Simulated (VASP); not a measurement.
# BW3C3 in VASP: further runs

Runs on BW3C3. Level: PBEsol. Tasks: single point.

Program: VASP 6.6.1. These are calculated values, not measurements. Logs are shortened: lines on timing, memory, paths and dates and some standing lists are left out, and cuts for length are marked.

## Step 1: The cell of the first run

The cell holds a slab with vacuum, 7 atoms: a = 2.898 Å, b = 2.898 Å, c = 26.069 Å, α = 90.00°, β = 90.00°, γ = 120.00°.

## Step 2: Single point, PBEsol

Input file INCAR:

```
SYSTEM = BW3C3
PREC = Accurate
ENCUT = 520
EDIFF = 1E-7
ISMEAR = 0
SIGMA = 0.1
LREAL = .FALSE.
LASPH = .TRUE.
NELM = 80
ALGO = Normal
ISIF = 2
LWAVE = .FALSE.
LCHARG = .FALSE.
LDIPOL = .TRUE.
IDIPOL = 3
DIPOL = 0.5 0.5 0.489
GGA = PS
NBANDS = 38
```

Input file KPOINTS:

```
Automatic mesh
0
G
  12 12 1
  0 0 0
```

Input file POSCAR:

```
BW3C3
1.0
    2.8984136656      0.0000000000      0.0000000000
   -1.4492068328      2.5100998651      0.0000000000
    0.0000000000      0.0000000000     26.0690297653
C W B
3 3 1
Direct
    0.6666666667      0.3333333334      0.3260573975
    0.6666666667      0.3333333334      0.4345237245
    0.6666666667      0.3333333334      0.5438983038
    0.0000000000      0.0000000000      0.3802905610
    0.0000000000      0.0000000000      0.4885335658
    0.0000000000      0.0000000000      0.5957337729
    0.0000000000      0.5000000000      0.6532006908
```

Potentials or basis: VASP PAW PBE potentials, release 64 (C, W_sv, B).

Launch:

```
cat potpaw_PBE.64/C/POTCAR potpaw_PBE.64/W_sv/POTCAR potpaw_PBE.64/B/POTCAR > POTCAR
mpirun -np 1 vasp_std > vasp.out
```

OUTCAR:

```text
SYSTEM = BW3C3
   PREC = Accurate
   ENCUT = 520
   EDIFF = 1E-7
   ISMEAR = 0
   LREAL = .FALSE.
   LASPH = .TRUE.
   NELM = 80
   ISIF = 2
   GGA = PS

 ion  position               nearest neighbor table
   1  0.667  0.333  0.326-   4 2.19   4 2.19   4 2.19
   2  0.667  0.333  0.435-   5 2.19   5 2.19   5 2.19   4 2.19   4 2.19   4 2.19
   3  0.667  0.333  0.544-   6 2.15   6 2.15   6 2.15   5 2.21   5 2.21   5 2.21
   4  0.000  0.000  0.380-   2 2.19   1 2.19   2 2.19   2 2.19   1 2.19   1 2.19   5 2.82
   5  0.000  0.000  0.489-   2 2.19   2 2.19   2 2.19   3 2.21   3 2.21   3 2.21   6 2.79   4 2.82

   6  0.000  0.000  0.596-   7 2.08   7 2.08   3 2.15   3 2.15   3 2.15   5 2.79
   7  0.000  0.500  0.653-   6 2.08   6 2.08

  LATTYP: Found a hexagonal cell.
 ALAT       =     2.8984136656
 C/A-ratio  =     8.9942405650

  Lattice vectors:

 A1 = (   2.8984136656,   0.0000000000,   0.0000000000)
 A2 = (  -1.4492068328,   2.5100998651,   0.0000000000)
 A3 = (   0.0000000000,   0.0000000000,  26.0690297653)

Analysis of symmetry for initial positions (statically):
=====================================================================
 Subroutine PRICEL returns:
 Original cell was already a primitive cell.

 Routine SETGRP: Setting up the symmetry group for a
 hexagonal supercell.

 Subroutine GETGRP returns: Found  2 space group operations
 (whereof  2 operations were pure point group operations)
 out of a pool of 24 trial point group operations.

The static configuration has the point symmetry C_1h.

Analysis of symmetry for dynamics (positions and initial velocities):
=====================================================================
 Subroutine PRICEL returns:
 Original cell was already a primitive cell.

 Routine SETGRP: Setting up the symmetry group for a
 hexagonal supercell.

 Subroutine GETGRP returns: Found  2 space group operations
 (whereof  2 operations were pure point group operations)
 out of a pool of 24 trial point group operations.

The dynamic configuration has the point symmetry C_1h.

 Subroutine INISYM returns: Found  2 space group operations
 (whereof  2 operations are pure point group operations),
 and found     1 'primitive' translations

----------------------------------------------------------------------------------------

                                     Primitive cell

  volume of cell :     189.6602

  direct lattice vectors                    reciprocal lattice vectors
     2.898413666  0.000000000  0.000000000     0.345016314  0.199195262  0.000000000
    -1.449206833  2.510099865  0.000000000     0.000000000  0.398390524  0.000000000
     0.000000000  0.000000000 26.069029765     0.000000000  0.000000000  0.038359694

  length of vectors
     2.898413666  2.898413666 26.069029765     0.398390524  0.398390524  0.038359694

  position of ions in fractional coordinates (direct lattice)
     0.666666667  0.333333333  0.326057398
     0.666666667  0.333333333  0.434523724
     0.666666667  0.333333333  0.543898304
     0.000000000  0.000000000  0.380290561
     0.000000000  0.000000000  0.488533566
     0.000000000  0.000000000  0.595733773
     1.000000000  0.500000000  0.653200691

  ion indices of the primitive-cell ions
   primitive index   ion index
                 1           1
                 2           2
                 3           3
                 4           4
                 5           5
                 6           6
                 7           7

----------------------------------------------------------------------------------------

 KPOINTS: Automatic mesh

Automatic generation of k-mesh.
 Grid dimensions read from file:
 generate k-points for:   12   12    1

 Generating k-lattice:

  Cartesian coordinates                     Fractional coordinates (reciprocal lattice)
     0.028751360  0.016599605  0.000000000     0.083333333 -0.000000000  0.000000000
     0.000000000  0.033199210  0.000000000     0.000000000  0.083333333  0.000000000
     0.000000000  0.000000000  0.038359694     0.000000000  0.000000000  1.000000000

  Length of vectors
     0.033199210  0.033199210  0.038359694

  Shift w.r.t. Gamma in fractional coordinates (k-lattice)
     0.000000000  0.000000000  0.000000000

 Subroutine IBZKPT returns following result:
 ===========================================

 Found     43 irreducible k-points:

 Following reciprocal coordinates:
            Coordinates               Weight
  0.000000  0.000000  0.000000      1.000000
  0.083333  0.000000  0.000000      2.000000
  0.000000  0.083333  0.000000      4.000000
  0.166667  0.000000  0.000000      2.000000
  0.000000  0.166667  0.000000      4.000000
  0.250000  0.000000  0.000000      2.000000
[... 16 lines left out ...]
 -0.083333  0.416667  0.000000      4.000000
 -0.416667  0.333333  0.000000      4.000000
 [... further k-points ...]
   k-points           NKPTS =     43   k-points in BZ     NKDIM =     43   number of bands    NBANDS=     38
   number of dos      NEDOS =    301   number of ions     NIONS =      7
   total plane-waves  NPLWV = 112896
   dimension x,y,z NGX =    24 NGY =   24 NGZ =  196
   dimension x,y,z NGXF=    48 NGYF=   48 NGZF=  392
   ions per type =               3   3   1
   NGX,Y,Z   is equivalent  to a cutoff of  13.77, 13.77, 12.50 a.u.
   NGXF,Y,Z  is equivalent  to a cutoff of  27.53, 27.53, 25.00 a.u.
 SYSTEM =  BW3C3
   PREC   = accura    normal or accurate (medium, high low for compatibility)
   ISTART =      0    job   : 0-new  1-cont  2-samecut
   ICHARG =      2    charge: 1-file 2-atom 10-const
   ISPIN  =      1    spin polarized calculation?
   LNONCOLLINEAR =      F non collinear calculations
   LSORBIT =      F    spin-orbit coupling
   LASPH  =      T    aspherical Exc in radial PAW
   ENCUT  =  520.0 eV  38.22 Ry    6.18 a.u.   5.39  5.39 48.47*2*pi/ulx,y,z
   NELM   =     80;   NELMIN=  2; NELMDL= -5     # of ELM steps
   EDIFF  = 0.1E-06   stopping-criterion for ELM
   LREAL  =      F    real-space projection
   EDIFFG = 0.1E-05   stopping-criterion for IOM
   NSW    =      0    number of steps for IOM
   IBRION =     -1    ionic relax: 0-MD 1-quasi-New 2-CG
   NFREE  =      0    steps in history (QN), initial steepest desc. (CG)
   ISIF   =      2    stress and relaxation
   ISYM   =      2    0-nonsym 1-usesym 2-fastsym
   POTIM  = 0.5000    time-step for ionic-motion
   TEBEG  =    0.0;   TEEND  =   0.0 temperature during run
   PSTRESS=    0.0 pullay stress
   NELECT =      57.0000    total number of electrons
   NUPDOWN=      -1.0000    fix difference up-down
   EMIN   =  10.00;   EMAX   =-10.00  energy-range for DOS
   EFERMI =   0.00;   METHOD = LEGACY
   ISMEAR =     0;   SIGMA  =   0.10  broadening in eV -4-tet -1-fermi 0-gaus
   EFERMI_NEDOS =   21; number of points for ismear=-14 and -15
   IALGO  =     38    algorithm
   IMIX   =      4    mixing-type and parameters
     AMIX     =   0.40;   BMIX     =  1.00
     AMIX_MAG =   1.60;   BMIX_MAG =  1.00
  volume/ion in A,a.u.               =      27.09       182.84
  Fermi-wavevector in a.u.,A,eV,Ry     =   1.096582  2.072239 16.360892  1.202492
  Thomas-Fermi vector in A             =   2.232926
   LORBIT       =      0    0 simple, 1 ext, 2 COOP (PROOUT), +10 PAW based schemes
   GGA     = PS    functional components
   LHFCALC =     F    Hartree Fock is set to
   AEXX    =    0.0000 exact exchange contribution
   IVDW    =     0    specifies the selected vdW correction
   LEPSILON=     F    determine dielectric tensor
   LRPA    =     F    only Hartree local field effects (RPA)
 non-spin polarized calculation
 Gauss-broadening in eV      SIGMA  =   0.10
  energy-cutoff  :      520.00
  volume of cell :      189.66
 maximum number of plane-waves:      5197
 NGX is ok and might be reduce to    24
   NGX = 11   NGY = 11   NGZ = 97

 dipolmoment           0.000000      0.000000      0.055905 electrons x Angstroem

 number of electron      57.0000002 magnetization

 dipolmoment           0.000000      0.000000     -0.081147 electrons x Angstroem

 Free energy of the ion-electron system (eV)
  ---------------------------------------------------
  ext. energy  EPLUGINS =         0.00000000
  ---------------------------------------------------
  free energy    TOTEN  =       -71.65039471 eV

  energy without entropy =      -71.63653654  energy(sigma->0) =      -71.64346563

 E-fermi :   0.5844     XC(G=0):  -5.8111

 val. band max:        0.5664718259   @ k =   0.1667   0.1667   0.0000
 cond. band min:       0.6179304373   @ k =  -0.4167   0.2500   0.0000
 fundamental gap:      0.0514586114
 Fermi energy:         0.5843547712

 k-point     1 :       0.0000    0.0000    0.0000
  band No.  band energies     occupation
      1     -73.4223      2.00000
      2     -73.3816      2.00000
      3     -73.1237      2.00000
      4     -38.0677      2.00000
      5     -37.6690      2.00000
      6     -37.3647      2.00000
[... 30 lines left out ...]
     37       5.0891      0.00000
     38       5.1683      0.00000

 k-point     2 :       0.0833    0.0000    0.0000
  band No.  band energies     occupation
      1     -73.4183      2.00000
      2     -73.3775      2.00000
      3     -73.1196      2.00000
      4     -38.0569      2.00000
      5     -37.6613      2.00000
      6     -37.4108      2.00000
[... 30 lines left out ...]
     37       5.1406      0.00000
     38       5.1914      0.00000
[... 859 lines left out ...]
     37       5.5091      0.00000
     38       5.8285      0.00000

 k-point    24 :      -0.4167    0.3333    0.0000
  band No.  band energies     occupation
      1     -73.3691      2.00000
      2     -73.3277      2.00000
      3     -73.0705      2.00000
      4     -38.0705      2.00000
      5     -37.9784      2.00000
      6     -37.9179      2.00000
[... 30 lines left out ...]
     37       5.5975      0.00000
     38       5.7497      0.00000

 [... further k-points ...]

------------------------ aborting loop because EDIFF is reached ----------------------------------------

 vacuum level on the upper side and lower side of the slab       (xc-potential included)        -1.000         0.978

  FORCE on cell =-STRESS in cart. coord.  units (eV):
  Direction    XX          YY          ZZ          XY          YZ          ZX
  --------------------------------------------------------------------------------------
  -------------------------------------------------------------------------------------
  Total       -0.0076416      2.2154975     -2.3270483     -1.9252949      0.5411220      0.9372511
  in kB       -0.0645532     18.7156797    -19.6580187    -16.2641588      4.5711929      7.9175405
  external PRESSURE =      -0.3356307 kB  Pullay stress =       0.0000000 kB

 VOLUME and BASIS-vectors are now :
 -----------------------------------------------------------------------------
  energy-cutoff  :      520.00
  volume of cell :      189.66
      direct lattice vectors                 reciprocal lattice vectors
     2.898413666  0.000000000  0.000000000     0.345016314  0.199195262  0.000000000
    -1.449206833  2.510099865  0.000000000     0.000000000  0.398390524  0.000000000
     0.000000000  0.000000000 26.069029765     0.000000000  0.000000000  0.038359694

 POSITION                                       TOTAL-FORCE (eV/Angst)
 -----------------------------------------------------------------------------------
      1.44921      0.83670      8.50000        -0.043571     -0.025156      4.724358
      1.44921      0.83670     11.32761        -0.026480     -0.015288      1.031970
      1.44921      0.83670     14.17890        -0.549031     -0.316983     -1.027925
      0.00000      0.00000      9.91381         0.063213      0.036496     -5.873592
      0.00000      0.00000     12.73560        -0.143651     -0.082937     -0.292114
      0.00000      0.00000     15.53020         0.878878      0.507421      1.391070
     -0.72460      1.25505     17.02831        -0.179359     -0.103553      0.046234
 -----------------------------------------------------------------------------------
    total drift:                               -0.000004     -0.000003      0.000096

  FREE ENERGIE OF THE ION-ELECTRON SYSTEM (eV)
  ---------------------------------------------------
  free  energy   TOTEN  =       -71.6503947145 eV

  energy  without entropy=      -71.6365365448  energy(sigma->0) =      -71.64346563

 vacuum level on the upper side and lower side of the slab         4.816         6.850
```

Run time: 6.4 min. Hardware: 1 thread of Intel Xeon 6975P-C (Granite Rapids), shared host; peak memory 0.49 GiB.

Results:

- Free energy: -71.6504 eV
- Largest force: 5.874 eV/Å
- Band gap on the k mesh: zero (an odd number of electrons rules out a gap without spin polarisation)

Forces in eV/Å, atoms in the order of the input:
```
C   -0.044 -0.025  4.724
C   -0.026 -0.015  1.032
C   -0.549 -0.317 -1.028
W    0.063  0.036 -5.874
W   -0.144 -0.083 -0.292
W    0.879  0.507  1.391
B   -0.179 -0.104  0.046
```

Caveat: the PAW data sets were made with another functional, which shifts forces and pressure a little; spin-orbit coupling is left out, which moves the levels of the heavy elements.

[end of part 1 of 2]
